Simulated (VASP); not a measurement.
A run of VASP 6.6.1 is set up as follows.

The input POSCAR:

```
CsSO3F
1.0
    7.9873050000      0.0000000000      0.0000000000
    0.0000000000      8.3664360000      0.0000000000
   -3.3947850000      0.0000000000      7.5683910000
Cs S O F
4 4 12 4
Direct
    0.1926284247      0.5500191479      0.3146243369
    0.8768242082      0.1124373628      0.2900220139
    0.2775734663      0.8717451493      0.8353294643
    0.6714721260      0.4674511345      0.6220873102
    0.7021554933      0.6250212157      0.1687677077
    0.3706790316      0.3895565567      0.8673970465
    0.7521707069      0.9611021945      0.6817565319
    0.3443304936      0.0879705528      0.2899955882
    0.2150418925      0.3627231476      0.9257449833
    0.8267098493      1.1003490614      0.6338203193
    0.5230254543      0.2908167827      0.9508890331
    0.7306545982      0.7881611716      0.1805007167
    0.4005723344      0.5361064138      0.7776025314
    0.5272675742      0.5747967235      0.1736036101
    0.5786303528     -0.0159207577      0.7090278502
    0.7938093942      0.5682586946      0.0525210709
    0.2446995378     -0.0164705736      0.3553066960
    0.7661790818      0.8249868881      0.5826601718
    0.3591587497      0.2338032586      0.3820891389
    0.4951812936      1.0482002133      0.2489300566
    0.8911468486      0.8949449921      0.8878505352
    0.2769298916      0.2662304475      0.6397528880
    0.8170571869      0.5731472756      0.3730383380
    0.1854430716      0.0802372719      0.0841262033
```

Contents of INCAR.step1:

```
SYSTEM = CsSO3F
PREC = Accurate ; ENCUT = 520
ISMEAR = -1 ; SIGMA = 0.05
LREAL = Auto ; LASPH = .True.
NELM = 100 ; NBANDS = 98
GGA = PE ; ALGO = Normal
EDIFF = 1E-4 ; LWAVE = .True.
LCHARG = .False.
```

Contents of INCAR.step2:

```
SYSTEM = CsSO3F
PREC = Accurate ; ENCUT = 520
EDIFF = 1E-7 ; ISMEAR = -1
SIGMA = 0.05 ; LREAL = Auto
LASPH = .True. ; NELM = 100
ALGO = Normal ; ISIF = 2
LWAVE = .False. ; LCHARG = .True.
METAGGA = R2SCAN ; LMIXTAU = .True.
LELF = .True. ; LVHAR = .True.
NBANDS = 98 ; ISTART = 1
```

The input KPOINTS:

```
Automatic mesh
0
Gamma
  1 1 1
  0 0 0
```

Potentials or basis: VASP PAW PBE potentials, release 64 (Cs_sv, S, O, F).

Command:

```console
$ cat potpaw_PBE.64/Cs_sv/POTCAR potpaw_PBE.64/S/POTCAR potpaw_PBE.64/O/POTCAR potpaw_PBE.64/F/POTCAR > POTCAR
$ cp INCAR.step1 INCAR
$ mpirun -np 1 vasp_gam > vasp.out
$ cp INCAR.step2 INCAR
$ mpirun -np 1 vasp_gam > vasp.out
```

Problem. What does it give for the largest force?

Solution. 4.682 eV/Å.

Problem. Predict the pressure.

Solution. -0.9 GPa.

Forces on the atoms (eV/Å):
```
Cs  -0.009  0.180 -0.119
Cs   0.012  0.153 -0.128
Cs   0.188  0.434  0.048
Cs   0.112 -0.398  0.496
S   -0.138 -0.999 -1.122
S   -3.257 -0.820 -3.262
S   -3.416 -0.774  0.766
S   -1.483 -0.942 -0.330
O    3.667  1.921 -1.567
O    0.084  0.619  1.136
O    1.441 -0.610  1.223
O   -0.248  3.982  0.353
O   -1.890 -1.533  1.596
O    1.356 -0.420 -1.827
O    3.480 -0.354 -0.579
O   -2.614 -1.561  1.945
O    0.378 -2.517  0.616
O   -0.261 -0.627 -0.130
O    0.796  2.369 -1.014
O    0.479 -0.786  0.468
F    0.224  0.991 -0.922
F   -0.770  1.269  1.936
F    1.971 -0.963  0.560
F   -0.101  1.386 -0.144
```

Caveat: the k mesh is coarse (spacing up to 0.86 Å⁻¹), so the values aren't converged; the PAW data sets were made with another functional, which shifts forces and pressure a little.

Time and hardware: the r2SCAN single point behind this (24 atoms in its input) needed 6.5 min on one MPI rank of Intel Xeon Platinum 8488C (Sapphire Rapids). The host was shared, so the time is rough.
